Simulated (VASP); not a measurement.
# NbP: pressure against volume, fitted and tested on a withheld row

System: NbP, 2 Nb and 2 P in the cell, space group I4_1md. From the study “NbP with r2SCAN: from relaxation to properties”.

Method: r2SCAN; plane waves and PAW (Nb_sv, P) (VASP 6.6.1). Settings shared by all rows: PAW datasets (Nb_sv, P), PAW release PBE 64, 11×11×11 k-mesh, ENCUT 400 eV, ISMEAR 0, SIGMA 0.05 eV. Spin-orbit coupling is left out; it would split some degenerate bands. No search among competing phases was made, and a listed structure need not be the one stable at ambient conditions. All values are for a static lattice at zero temperature.

Each row is one run; the cell is scaled evenly and the fractional positions agree within 0.0002.

Computed values, one withheld:

```csv
volume (Å³/atom),pressure (GPa)
14.966,?
15.284,8.77
15.603,4.14
15.921,-0.02
16.24,-3.75
16.558,-7.13
16.876,-10.19
```

Q: Choose a law, fit it, and give the withheld pressure (volume = 14.966 Å³/atom).

**Law.** The bulk modulus is B = −dP/d ln V, and it changes with volume, so the pressure is fitted as a parabola in u = ln(V/15.921). In symbols, P = c0 + c1 u + c2 u², with pressure in GPa.

**Fit.** Least squares on 6 rows gives c0 = 1.9710e-4, c1 = -198.021 and c2 = 401.35.

```csv
volume (Å³/atom),u,computed,fit,computed − fit
15.284,-0.040832,8.77,8.755,0.015
15.603,-0.020176,4.14,4.159,-0.019
15.921,0,-0.02,0.000,-0.020
16.24,0.019838,-3.75,-3.770,0.020
16.558,0.03923,-7.13,-7.151,0.021
16.876,0.058254,-10.19,-10.173,-0.017
```

At V = 15.921, where u = 0, the slope gives B = −dP/d ln V = 198 GPa. The fit crosses zero pressure at u = 1.0e-6, V = 15.92 Å³/atom.

Shape and fractional positions are held, so this modulus can lie above that of a cell free to relax.

**Prediction.** At volume = 14.966 Å³/atom, u = -0.061858, so the law predicts 13.785 GPa. The computed value is 13.90 GPa, 0.115 above the prediction (0.8 % of it). The row lies beyond the fitted rows, so this is an extrapolation. The miss is 6.1 times the rms residual of the fit, 0.019.

Wall times in the study that this comes from, which may hold more runs than are used here (VASP, SCF, r2SCAN, NbP, 4 atoms, k-mesh 11×11×11, cutoff 400 eV): 7 runs, 6.2 to 11 min each, on 4 MPI ranks of AMD EPYC 7R43 (Zen 3), shared host.

[Lines on the potential files, build, host, timing and source positions are cut from VASP's logs without a mark.]

[Logs are printed without paths, hosts, clocks, repeated set-up lines and the standing remarks that a program may print on its own settings, such as how far it seeks lower states.]

[Hosts, paths, dates, database ids (printed as entryN), source tags and the programs' standing remarks are cut or masked in the printed files.]

[A measured line is paired with the nearest computed mode of its activity, which favours agreement.]

[In band tables of VASP the shares of atoms and orbitals are scaled to a sum of 1 inside the atoms' spheres.]
